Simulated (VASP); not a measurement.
# HfO2: band edges, masses and strain, part 2 of 3

Wanted: where the band edges of HfO2 lie, how heavy the carriers are and how strain moves the gap. The start is a cell from a database of measured crystal structures.

VASP 6.6.1, plane waves and PAW; the level of theory is named at each step.

So far, least gap on mesh and path (eV): step 3 (bands on a dense mesh, LDA) 3.52; step 5 (bands with spin-orbit coupling, LDA, spin-orbit coupling) 3.51.

**8. Bands on the mesh of the strain series**

The unstrained gap is taken on the mesh of the strained cells, so that mesh errors cancel.

File INCAR:

```
SYSTEM = HfO2
PREC = Accurate
ENCUT = 520
EDIFF = 1E-06
NELM = 100
ISMEAR = 0
SIGMA = 0.02
LREAL = .FALSE.
ALGO = Normal
GGA = CA
NBANDS = 24
LORBIT = 11
LWAVE = .FALSE.
LCHARG = .FALSE.
KPAR = 4
ISIF = 2
```

File POSCAR:

```
HfO2
1.0
    0.0000000000      2.5575000000      2.5575000000
    2.5575000000      0.0000000000      2.5575000000
    2.5575000000      2.5575000000      0.0000000000
Hf O
1 2
Direct
    0.0000000000      0.0000000000      0.0000000000
    0.2500000000      0.2500000000      0.2500000000
    0.7500000000      0.7500000000      0.7500000000
```

File KPOINTS:

```
Automatic mesh
0
Gamma
10 10 10
0 0 0
```

File KPOINTS_OPT:

```
Line mode
16
Line-mode
Reciprocal
  0.00000000   0.00000000   0.00000000 GAMMA
  0.50000000   0.00000000   0.50000000 X

  0.50000000   0.00000000   0.50000000 X
  0.50000000   0.25000000   0.75000000 W

  0.50000000   0.25000000   0.75000000 W
  0.37500000   0.37500000   0.75000000 K

  0.37500000   0.37500000   0.75000000 K
  0.00000000   0.00000000   0.00000000 GAMMA

  0.00000000   0.00000000   0.00000000 GAMMA
  0.50000000   0.50000000   0.50000000 L

  0.50000000   0.50000000   0.50000000 L
  0.62500000   0.25000000   0.62500000 U

  0.62500000   0.25000000   0.62500000 U
  0.50000000   0.25000000   0.75000000 W

  0.50000000   0.25000000   0.75000000 W
  0.50000000   0.50000000   0.50000000 L

  0.50000000   0.50000000   0.50000000 L
  0.37500000   0.37500000   0.75000000 K

  0.62500000   0.25000000   0.62500000 U
  0.50000000   0.00000000   0.50000000 X
```

The projector-augmented-wave data sets are Hf_pv and O (LDA family, release 64).

On the command line:

```bash
> mpirun -np 4 vasp_std
```

Wall time 11 s (4 MPI ranks of Intel Xeon 6975P-C (Granite Rapids), shared host); peak memory 0.7 GiB; 40 s of CPU time.

Numbers from this step:

```yaml
scf_cycles: 13
bands: 24
irreducible_k_points: 47
free_energy_toten: -32.91 eV
fermi_energy: 3.940 eV
pressure: -19.31 GPa
least_gap_on_mesh_and_path: 3.524 eV
least_direct_gap_on_mesh_and_path: 3.524 eV
valence_top_at_k: 0.5, 0, 0.5
```

The electronic bands at the labelled points (eV, zero at the valence-band top; v1 is the highest filled band, c1 the lowest empty one):

```csv
point,v4,v3,v2,v1,c1,c2,c3,c4
Γ,-5.25,-0.60,-0.60,-0.60,3.62,3.62,5.48,10.04
0.47 of the way,-3.76,-3.26,-0.64,-0.64,4.23,4.24,7.63,8.58
X,-3.42,-1.51,-1.51,0.00,3.52,5.19,6.35,7.85
0.53 of the way,-3.14,-1.86,-1.44,-0.11,4.00,5.11,6.46,7.36
W,-2.52,-2.52,-1.37,-0.20,4.56,4.85,6.79,6.79
0.53 of the way,-2.97,-2.26,-1.32,-0.29,4.25,5.03,6.64,7.11
K,-3.31,-2.20,-1.29,-0.33,4.06,5.12,6.63,7.24
0.53 of the way,-3.36,-2.65,-2.11,-0.57,4.10,4.69,6.91,8.26
Γ,-5.25,-0.60,-0.60,-0.60,3.62,3.62,5.48,10.04
0.47 of the way,-4.03,-1.84,-1.34,-1.34,4.29,4.29,6.74,8.80
L,-3.03,-2.70,-1.81,-1.81,4.33,4.33,6.69,8.71
0.53 of the way,-3.79,-2.12,-1.56,-1.21,4.25,4.75,6.70,7.86
U,-3.31,-2.20,-1.29,-0.33,4.06,5.12,6.63,7.24
0.47 of the way,-2.97,-2.26,-1.32,-0.29,4.25,5.03,6.64,7.11
W,-2.52,-2.52,-1.37,-0.20,4.56,4.85,6.79,6.79
0.47 of the way,-3.40,-2.23,-1.23,-1.21,4.35,4.74,6.71,7.68
L,-3.03,-2.70,-1.81,-1.81,4.33,4.33,6.69,8.71
0.53 of the way,-3.79,-2.12,-1.56,-1.21,4.25,4.75,6.70,7.86
K,-3.31,-2.20,-1.29,-0.33,4.06,5.12,6.63,7.24
jump to U,-3.31,-2.20,-1.29,-0.33,4.06,5.12,6.63,7.24
0.47 of the way,-3.39,-1.72,-1.44,-0.08,3.76,5.17,6.41,7.57
X,-3.42,-1.51,-1.51,0.00,3.52,5.19,6.35,7.85
```

Of the projections kept (Hf, O), the largest for each band there; the rest of the weight can lie on other orbitals:

```
point      v4      v3      v2      v1       c1       c2       c3       c4
    Γ  O 0.64  O 0.95  O 0.95  O 0.95  Hf 1.00  Hf 1.00   O 0.52  Hf 0.69
    X  O 0.77  O 0.75  O 0.75  O 1.00  Hf 0.83  Hf 1.00  Hf 0.86  Hf 0.80
    W  O 0.77  O 0.77  O 0.74  O 1.00  Hf 0.72  Hf 0.97  Hf 0.86  Hf 0.86
    K  O 0.76  O 0.73  O 0.79  O 0.97  Hf 0.80  Hf 0.94  Hf 0.85  Hf 0.84
    Γ  O 0.64  O 0.95  O 0.95  O 0.95  Hf 1.00  Hf 1.00   O 0.52  Hf 0.69
    L  O 0.80  O 0.85  O 0.86  O 0.86  Hf 0.97  Hf 0.97  Hf 0.90   O 0.76
```

The value for the least gap on mesh and path stays at 3.52 eV, as in step 3 (changed since: k-mesh 10×10×10 and points per path segment 16).

**9. Strained cell, atoms relaxed, strain hydrostatic -0.5 %**

Strain can move atoms inside the cell where symmetry leaves them free, so a relaxation comes before the gap is read.

Edit INCAR of step 8 so:

```diff
@@ -10,3 +10,3 @@
 GGA = CA
-NBANDS = 24
+NBANDS = 17
 LORBIT = 11
@@ -15,2 +15,5 @@
 KPAR = 4
+IBRION = 2
+NSW = 30
 ISIF = 2
+EDIFFG = -0.003
```

File POSCAR:

```
HfO2
1.0
    0.0000000000      2.5447125000      2.5447125000
    2.5447125000      0.0000000000      2.5447125000
    2.5447125000      2.5447125000      0.0000000000
Hf O
1 2
Direct
    0.0000000000      0.0000000000      0.0000000000
    0.2500000000      0.2500000000      0.2500000000
    0.7500000000      0.7500000000      0.7500000000
```

KPOINTS is that of step 8.

On the command line:

```bash
> mpirun -np 4 vasp_std
```

It took 3.4 s on 4 MPI ranks; peak memory 0.57 GiB.

The forces vanish from the start, and no atom moves.

This step gave:

| Quantity | Value |
| --- | --- |
| SCF cycles | 12 |
| bands | 17 |
| free energy (TOTEN) | -32.97 eV |
| Fermi energy | 4.088 eV |
| pressure | -16.15 GPa |
| valence top at k | 0.5, 0.5, 0 |
| gap on the k-mesh | 3.564 eV |
| least direct gap on the k-mesh | 3.564 eV |

**10. Bands of the strained cell, strain hydrostatic -0.5 %**

The gap is read at the strained, relaxed geometry.

Edit INCAR of step 9 so:

```diff
@@ -10,3 +10,3 @@
 GGA = CA
-NBANDS = 17
+NBANDS = 24
 LORBIT = 11
@@ -15,5 +15,2 @@
 KPAR = 4
-IBRION = 2
-NSW = 30
 ISIF = 2
-EDIFFG = -0.003
```

POSCAR is that of step 9.

KPOINTS is that of step 9.

KPOINTS_OPT is that of step 8.

On the command line:

```bash
> mpirun -np 4 vasp_std
```

Run time: 10 s. Hardware: 4 MPI ranks; peak memory 0.69 GiB; 39 s of CPU time.

Numbers from this step:

| Item | Value |
| --- | --- |
| SCF cycles | 13 |
| bands | 24 |
| Fermi energy | 4.198 eV |
| pressure | -16.14 GPa |
| least gap on mesh and path | 3.564 eV |
| least direct gap on mesh and path | 3.564 eV |
| valence top at k | 0.5, 0, 0.5 |
| least direct gap at k | 0.5, 0, 0.5 |

Electronic bands along the path, in eV, zero at the valence-band top; v1 is the highest filled band, c1 the lowest empty one:

```csv
point,v4,v3,v2,v1,c1,c2,c3,c4
Γ,-5.34,-0.61,-0.61,-0.61,3.66,3.66,5.60,10.22
0.53 of the way,-4.36,-2.79,-0.71,-0.71,4.24,4.45,8.21,8.51
X,-3.46,-1.53,-1.53,0.00,3.56,5.27,6.49,7.98
0.53 of the way,-3.17,-1.89,-1.46,-0.11,4.05,5.19,6.59,7.50
W,-2.56,-2.56,-1.40,-0.21,4.61,4.92,6.92,6.92
0.47 of the way,-2.95,-2.32,-1.35,-0.28,4.35,5.08,6.78,7.20
K,-3.35,-2.24,-1.31,-0.34,4.11,5.20,6.76,7.37
0.47 of the way,-3.03,-2.96,-2.39,-0.60,4.14,4.88,7.03,8.14
Γ,-5.34,-0.61,-0.61,-0.61,3.66,3.66,5.60,10.22
0.47 of the way,-4.09,-1.85,-1.36,-1.36,4.35,4.35,6.84,8.96
L,-3.05,-2.73,-1.83,-1.83,4.38,4.38,6.83,8.76
0.47 of the way,-3.89,-2.08,-1.77,-1.30,4.32,4.73,6.82,8.14
U,-3.35,-2.24,-1.31,-0.34,4.11,5.20,6.76,7.37
0.47 of the way,-3.01,-2.30,-1.34,-0.29,4.30,5.10,6.78,7.24
W,-2.56,-2.56,-1.40,-0.21,4.61,4.92,6.92,6.92
0.47 of the way,-3.45,-2.25,-1.24,-1.23,4.40,4.81,6.85,7.81
L,-3.05,-2.73,-1.83,-1.83,4.38,4.38,6.83,8.76
0.47 of the way,-3.89,-2.08,-1.77,-1.30,4.32,4.73,6.82,8.14
K,-3.35,-2.24,-1.31,-0.34,4.11,5.20,6.76,7.37
jump to U,-3.35,-2.24,-1.31,-0.34,4.11,5.20,6.76,7.37
0.53 of the way,-3.44,-1.70,-1.48,-0.06,3.76,5.25,6.53,7.75
X,-3.46,-1.53,-1.53,0.00,3.56,5.27,6.49,7.98
```

Of the projections kept (Hf, O), the largest for each band there; the rest of the weight can lie on other orbitals:

```csv
point,v4,v3,v2,v1,c1,c2,c3,c4
Γ,O 0.64,O 0.95,O 0.95,O 0.95,Hf 1.00,Hf 1.00,O 0.53,Hf 0.68
X,O 0.77,O 0.75,O 0.75,O 1.00,Hf 0.82,Hf 1.00,Hf 0.86,Hf 0.80
W,O 0.77,O 0.77,O 0.74,O 1.00,Hf 0.72,Hf 0.97,Hf 0.85,Hf 0.85
K,O 0.76,O 0.73,O 0.79,O 0.97,Hf 0.79,Hf 0.94,Hf 0.85,Hf 0.83
Γ,O 0.64,O 0.95,O 0.95,O 0.95,Hf 1.00,Hf 1.00,O 0.53,Hf 0.68
L,O 0.80,O 0.85,O 0.85,O 0.85,Hf 0.97,Hf 0.97,Hf 0.90,O 0.77
```

Between step 8 and this run (strain hydrostatic -0.5 %) the value for the least gap on mesh and path moves from 3.52 eV to 3.56 eV.

**11. Strained cell, atoms relaxed, strain hydrostatic 0.5 %**

Edit INCAR of step 10 so:

```diff
@@ -10,3 +10,3 @@
 GGA = CA
-NBANDS = 24
+NBANDS = 17
 LORBIT = 11
@@ -15,2 +15,5 @@
 KPAR = 4
+IBRION = 2
+NSW = 30
 ISIF = 2
+EDIFFG = -0.003
```

File POSCAR:

```
HfO2
1.0
    0.0000000000      2.5702875000      2.5702875000
    2.5702875000      0.0000000000      2.5702875000
    2.5702875000      2.5702875000      0.0000000000
Hf O
1 2
Direct
    0.0000000000      0.0000000000      0.0000000000
    0.2500000000      0.2500000000      0.2500000000
    0.7500000000      0.7500000000      0.7500000000
```

KPOINTS is that of step 10.

On the command line:

```bash
> mpirun -np 4 vasp_std
```

It took 3.6 s on 4 MPI ranks; peak memory 0.57 GiB.

The forces vanish from the start, and no atom moves.

**12. Bands of the strained cell, strain hydrostatic 0.5 %**

Edit INCAR of step 11 so:

```diff
@@ -10,3 +10,3 @@
 GGA = CA
-NBANDS = 17
+NBANDS = 24
 LORBIT = 11
@@ -15,5 +15,2 @@
 KPAR = 4
-IBRION = 2
-NSW = 30
 ISIF = 2
-EDIFFG = -0.003
```

POSCAR is that of step 11.

KPOINTS is that of step 11.

KPOINTS_OPT is that of step 10.

On the command line:

```bash
> mpirun -np 4 vasp_std
```

Wall time 10 s (4 MPI ranks); peak memory 0.68 GiB; 40 s of CPU time.

Electronic bands along the path, in eV, zero at the valence-band top; v1 is the highest filled band, c1 the lowest empty one:

```
          point     v4     v3     v2     v1    c1    c2    c3    c4
              Γ  -5.16  -0.59  -0.59  -0.59  3.58  3.58  5.36  9.85
0.47 of the way  -3.71  -3.21  -0.64  -0.64  4.17  4.19  7.52  8.44
              X  -3.39  -1.48  -1.48   0.00  3.48  5.11  6.22  7.72
0.47 of the way  -3.17  -1.76  -1.43  -0.08  3.86  5.06  6.30  7.33
              W  -2.49  -2.49  -1.35  -0.20  4.50  4.78  6.66  6.66
0.53 of the way  -2.94  -2.23  -1.30  -0.28  4.19  4.95  6.51  6.98
              K  -3.27  -2.17  -1.28  -0.33  4.01  5.05  6.49  7.11
0.47 of the way  -2.98  -2.88  -2.32  -0.60  4.05  4.74  6.83  7.85
              Γ  -5.16  -0.59  -0.59  -0.59  3.58  3.58  5.36  9.85
0.47 of the way  -3.97  -1.83  -1.32  -1.32  4.23  4.23  6.63  8.64
              L  -3.01  -2.67  -1.79  -1.79  4.27  4.27  6.55  8.66
0.47 of the way  -3.80  -2.03  -1.72  -1.28  4.22  4.60  6.55  7.88
              U  -3.27  -2.17  -1.28  -0.33  4.01  5.05  6.49  7.11
0.53 of the way  -2.88  -2.25  -1.31  -0.27  4.24  4.93  6.52  6.94
              W  -2.49  -2.49  -1.35  -0.20  4.50  4.78  6.66  6.66
0.47 of the way  -3.34  -2.20  -1.22  -1.20  4.29  4.67  6.58  7.55
              L  -3.01  -2.67  -1.79  -1.79  4.27  4.27  6.55  8.66
0.53 of the way  -3.73  -2.09  -1.54  -1.19  4.20  4.68  6.56  7.73
              K  -3.27  -2.17  -1.28  -0.33  4.01  5.05  6.49  7.11
      jump to U  -3.27  -2.17  -1.28  -0.33  4.01  5.05  6.49  7.11
0.47 of the way  -3.36  -1.69  -1.42  -0.07  3.72  5.09  6.28  7.44
              X  -3.39  -1.48  -1.48   0.00  3.48  5.11  6.22  7.72
```

Of the projections kept (Hf, O), the largest for each band there; the rest of the weight can lie on other orbitals:

```
point      v4      v3      v2      v1       c1       c2       c3       c4
    Γ  O 0.64  O 0.95  O 0.95  O 0.95  Hf 1.00  Hf 1.00   O 0.52  Hf 0.69
    X  O 0.78  O 0.75  O 0.75  O 1.00  Hf 0.83  Hf 1.00  Hf 0.87  Hf 0.80
    W  O 0.77  O 0.77  O 0.75  O 1.00  Hf 0.72  Hf 0.97  Hf 0.86  Hf 0.86
    K  O 0.76  O 0.73  O 0.80  O 0.97  Hf 0.80  Hf 0.94  Hf 0.85  Hf 0.84
    Γ  O 0.64  O 0.95  O 0.95  O 0.95  Hf 1.00  Hf 1.00   O 0.52  Hf 0.69
    L  O 0.80  O 0.85  O 0.86  O 0.86  Hf 0.97  Hf 0.97  Hf 0.90   O 0.76
```

Between step 8 and this run (strain hydrostatic 0.5 %) the value for the least gap on mesh and path moves from 3.52 eV to 3.48 eV.

**13. Strained cell, atoms relaxed, strain along x -0.5 %**

Edit INCAR of step 12 so:

```diff
@@ -10,3 +10,3 @@
 GGA = CA
-NBANDS = 24
+NBANDS = 17
 LORBIT = 11
@@ -15,2 +15,5 @@
 KPAR = 4
+IBRION = 2
+NSW = 30
 ISIF = 2
+EDIFFG = -0.003
```

File POSCAR:

```
HfO2
1.0
    0.0000000000      2.5575000000      2.5575000000
    2.5447125000      0.0000000000      2.5575000000
    2.5447125000      2.5575000000      0.0000000000
Hf O
1 2
Direct
    0.0000000000      0.0000000000      0.0000000000
    0.2500000000      0.2500000000      0.2500000000
    0.7500000000      0.7500000000      0.7500000000
```

KPOINTS is that of step 12.

On the command line:

```bash
> mpirun -np 4 vasp_std
```

Run time: 6.2 s. Hardware: 4 MPI ranks; peak memory 0.67 GiB; 22 s of CPU time.

The run keeps the 16 symmetry operations of its start, so it cannot find a distortion of lower symmetry.

The forces vanish from the start, and no atom moves.

**14. Bands of the strained cell, strain along x -0.5 %**

Edit INCAR of step 13 so:

```diff
@@ -10,3 +10,3 @@
 GGA = CA
-NBANDS = 17
+NBANDS = 24
 LORBIT = 11
@@ -15,5 +15,2 @@
 KPAR = 4
-IBRION = 2
-NSW = 30
 ISIF = 2
-EDIFFG = -0.003
```

POSCAR is that of step 13.

KPOINTS is that of step 13.

File KPOINTS_OPT:

```
Line mode
16
Line-mode
Reciprocal
  0.00000000   0.00000000   0.00000000 GAMMA
  0.50000000   0.00000000   0.50000000 X

  0.50000000   0.00000000   0.50000000 X
  0.75251888   0.25251888   0.50000000 Y

  0.75251888   0.25251888   0.50000000 Y
  0.75251888   0.37625944   0.37625944 S

  0.75251888   0.37625944   0.37625944 S
  0.00000000   0.00000000   0.00000000 GAMMA

  0.00000000   0.00000000   0.00000000 GAMMA
  0.00000000  -0.50000000  -0.50000000 Z

  0.00000000  -0.50000000  -0.50000000 Z
  0.24748112  -0.37625944  -0.37625944 S1

  0.24748112  -0.37625944  -0.37625944 S1
  0.50000000   0.00000000   0.00000000 N

  0.50000000   0.00000000   0.00000000 N
  0.50000000  -0.25000000   0.25000000 P

  0.50000000  -0.25000000   0.25000000 P
  0.24748112  -0.50000000  -0.25251888 Y1

  0.24748112  -0.50000000  -0.25251888 Y1
  0.00000000  -0.50000000  -0.50000000 Z

  0.50000000   0.00000000   0.50000000 X
  0.50000000  -0.25000000   0.25000000 P
```

On the command line:

```bash
> mpirun -np 4 vasp_std
```

Wall time 15 s (4 MPI ranks); peak memory 0.88 GiB; 58 s of CPU time.

The electronic bands at the labelled points (eV, zero at the valence-band top; v1 is the highest filled band, c1 the lowest empty one):

```
          point     v4     v3     v2     v1    c1    c2    c3     c4
              Γ  -5.31  -0.66  -0.66  -0.59  3.57  3.62  5.48  10.06
0.47 of the way  -3.82  -3.32  -0.70  -0.64  4.21  4.23  7.64   8.58
              X  -3.45  -1.59  -1.50  -0.05  3.50  5.18  6.33   7.83
0.47 of the way  -3.23  -1.86  -1.45  -0.14  3.89  5.12  6.42   7.47
              Y  -2.60  -2.55  -1.40  -0.23  4.52  4.85  6.80   6.82
0.47 of the way  -2.98  -2.32  -1.37  -0.28  4.26  5.00  6.69   7.09
              S  -3.37  -2.25  -1.34  -0.33  4.03  5.12  6.67   7.25
0.47 of the way  -3.07  -2.95  -2.42  -0.60  4.05  4.80  6.97   7.98
              Γ  -5.31  -0.66  -0.66  -0.59  3.57  3.62  5.48  10.06
0.47 of the way  -3.79  -3.30  -0.69  -0.69  4.20  4.23  7.63   8.60
              Z  -3.47  -1.57  -1.57   0.00  3.50  5.18  6.41   7.88
0.47 of the way  -3.45  -1.73  -1.51  -0.06  3.69  5.16  6.45   7.65
             S1  -3.37  -2.25  -1.34  -0.33  4.03  5.12  6.67   7.25
0.47 of the way  -3.86  -2.16  -1.59  -1.22  4.22  4.75  6.72   7.88
              N  -3.07  -2.75  -1.85  -1.85  4.30  4.32  6.70   8.69
0.47 of the way  -3.57  -2.19  -1.51  -1.32  4.33  4.66  6.69   7.85
              P  -2.55  -2.55  -1.45  -0.26  4.57  4.81  6.76   6.76
0.53 of the way  -3.34  -2.26  -1.33  -0.39  4.05  5.11  6.62   7.24
             Y1  -2.60  -2.55  -1.40  -0.23  4.52  4.85  6.80   6.82
0.47 of the way  -3.20  -1.91  -1.49  -0.11  3.96  5.11  6.51   7.39
              Z  -3.47  -1.57  -1.57   0.00  3.50  5.18  6.41   7.88
      jump to X  -3.45  -1.59  -1.50  -0.05  3.50  5.18  6.33   7.83
0.47 of the way  -3.25  -1.78  -1.53  -0.14  3.88  5.12  6.41   7.43
              P  -2.55  -2.55  -1.45  -0.26  4.57  4.81  6.76   6.76
```

Of the projections kept (Hf, O), the largest for each band there; the rest of the weight can lie on other orbitals:

```
point      v4      v3      v2      v1       c1       c2       c3       c4
    Γ  O 0.64  O 0.95  O 0.95  O 0.95  Hf 1.00  Hf 1.00   O 0.52  Hf 0.68
    X  O 0.77  O 0.75  O 0.75  O 1.00  Hf 0.83  Hf 1.00  Hf 0.86  Hf 0.80
    Y  O 0.77  O 0.77  O 0.74  O 1.00  Hf 0.72  Hf 0.97  Hf 0.85  Hf 0.86
    S  O 0.76  O 0.73  O 0.79  O 0.97  Hf 0.80  Hf 0.94  Hf 0.85  Hf 0.84
    Γ  O 0.64  O 0.95  O 0.95  O 0.95  Hf 1.00  Hf 1.00   O 0.52  Hf 0.68
    Z  O 0.77  O 0.75  O 0.75  O 1.00  Hf 0.83  Hf 1.00  Hf 0.86  Hf 0.80
```

Between step 8 and this run (strain along x -0.5 %) the value for the least gap on mesh and path moves from 3.52 eV to 3.50 eV.

**15. Strained cell, atoms relaxed, strain along x 0.5 %**

Edit INCAR of step 14 so:

```diff
@@ -10,3 +10,3 @@
 GGA = CA
-NBANDS = 24
+NBANDS = 17
 LORBIT = 11
@@ -15,2 +15,5 @@
 KPAR = 4
+IBRION = 2
+NSW = 30
 ISIF = 2
+EDIFFG = -0.003
```

File POSCAR:

```
HfO2
1.0
    0.0000000000      2.5575000000      2.5575000000
    2.5702875000      0.0000000000      2.5575000000
    2.5702875000      2.5575000000      0.0000000000
Hf O
1 2
Direct
    0.0000000000      0.0000000000      0.0000000000
    0.2500000000      0.2500000000      0.2500000000
    0.7500000000      0.7500000000      0.7500000000
```

KPOINTS is that of step 14.

On the command line:

```bash
> mpirun -np 4 vasp_std
```

Elapsed: 6.4 s, on 4 MPI ranks; peak memory 0.67 GiB.

The forces vanish from the start, and no atom moves.

**16. Bands of the strained cell, strain along x 0.5 %**

Edit INCAR of step 15 so:

```diff
@@ -10,3 +10,3 @@
 GGA = CA
-NBANDS = 17
+NBANDS = 24
 LORBIT = 11
@@ -15,5 +15,2 @@
 KPAR = 4
-IBRION = 2
-NSW = 30
 ISIF = 2
-EDIFFG = -0.003
```

POSCAR is that of step 15.

KPOINTS is that of step 15.

File KPOINTS_OPT:

```
Line mode
16
Line-mode
Reciprocal
  0.00000000   0.00000000   0.00000000 GAMMA
 -0.50000000  -0.50000000   0.00000000 X

 -0.50000000  -0.50000000   0.00000000 X
 -0.74751863  -0.50000000  -0.24751863 Y

 -0.74751863  -0.50000000  -0.24751863 Y
 -0.74751863  -0.37375931  -0.37375931 S

 -0.74751863  -0.37375931  -0.37375931 S
  0.00000000   0.00000000   0.00000000 GAMMA

  0.00000000   0.00000000   0.00000000 GAMMA
  0.00000000   0.50000000   0.50000000 Z

  0.00000000   0.50000000   0.50000000 Z
 -0.25248137   0.37375931   0.37375931 S1

 -0.25248137   0.37375931   0.37375931 S1
 -0.50000000   0.00000000   0.00000000 N

 -0.50000000   0.00000000   0.00000000 N
 -0.50000000  -0.25000000   0.25000000 P

 -0.50000000  -0.25000000   0.25000000 P
 -0.25248137   0.24751863   0.50000000 Y1

 -0.25248137   0.24751863   0.50000000 Y1
  0.00000000   0.50000000   0.50000000 Z

 -0.50000000  -0.50000000   0.00000000 X
 -0.50000000  -0.25000000   0.25000000 P
```

On the command line:

```bash
> mpirun -np 4 vasp_std
```

Wall time 15 s (4 MPI ranks); peak memory 0.89 GiB.

Within 0.02 Å the cell has space group Fm-3m; at a tight tolerance a small distortion makes it I4/mmm.

**17. Deformation of the gap**

This step: gap under strain, LDA; plane waves and PAW (VASP 6.6.1).

The slopes are differences of the gaps above.

This step runs nothing: it gathers the runs above.

Linear strain along the axis, or along all three; slopes differ where strain splits an edge or moves it to another point. Gap under strain:

```
     strain  gap at -0.5 % (eV)  gap unstrained (eV)  gap at +0.5 % (eV)  slope under compression (eV per unit strain)  slope under tension (eV per unit strain)
hydrostatic               3.564                3.524               3.485                                         -7.94                                      -7.9
    along x               3.501                3.524               3.492                                          4.68                                     -6.44
```

(Continued in part 3 of 3.)

[Lines on the potential files, build, host, timing and source positions are cut from VASP's logs without a mark.]

[Logs are printed without paths, hosts, clocks, repeated set-up lines and the standing remarks that a program may print on its own settings, such as how far it seeks lower states.]

[Hosts, paths, dates, database ids (printed as entryN), source tags and the programs' standing remarks are cut or masked in the printed files.]

[In band tables of VASP the shares of atoms and orbitals are scaled to a sum of 1 inside the atoms' spheres.]
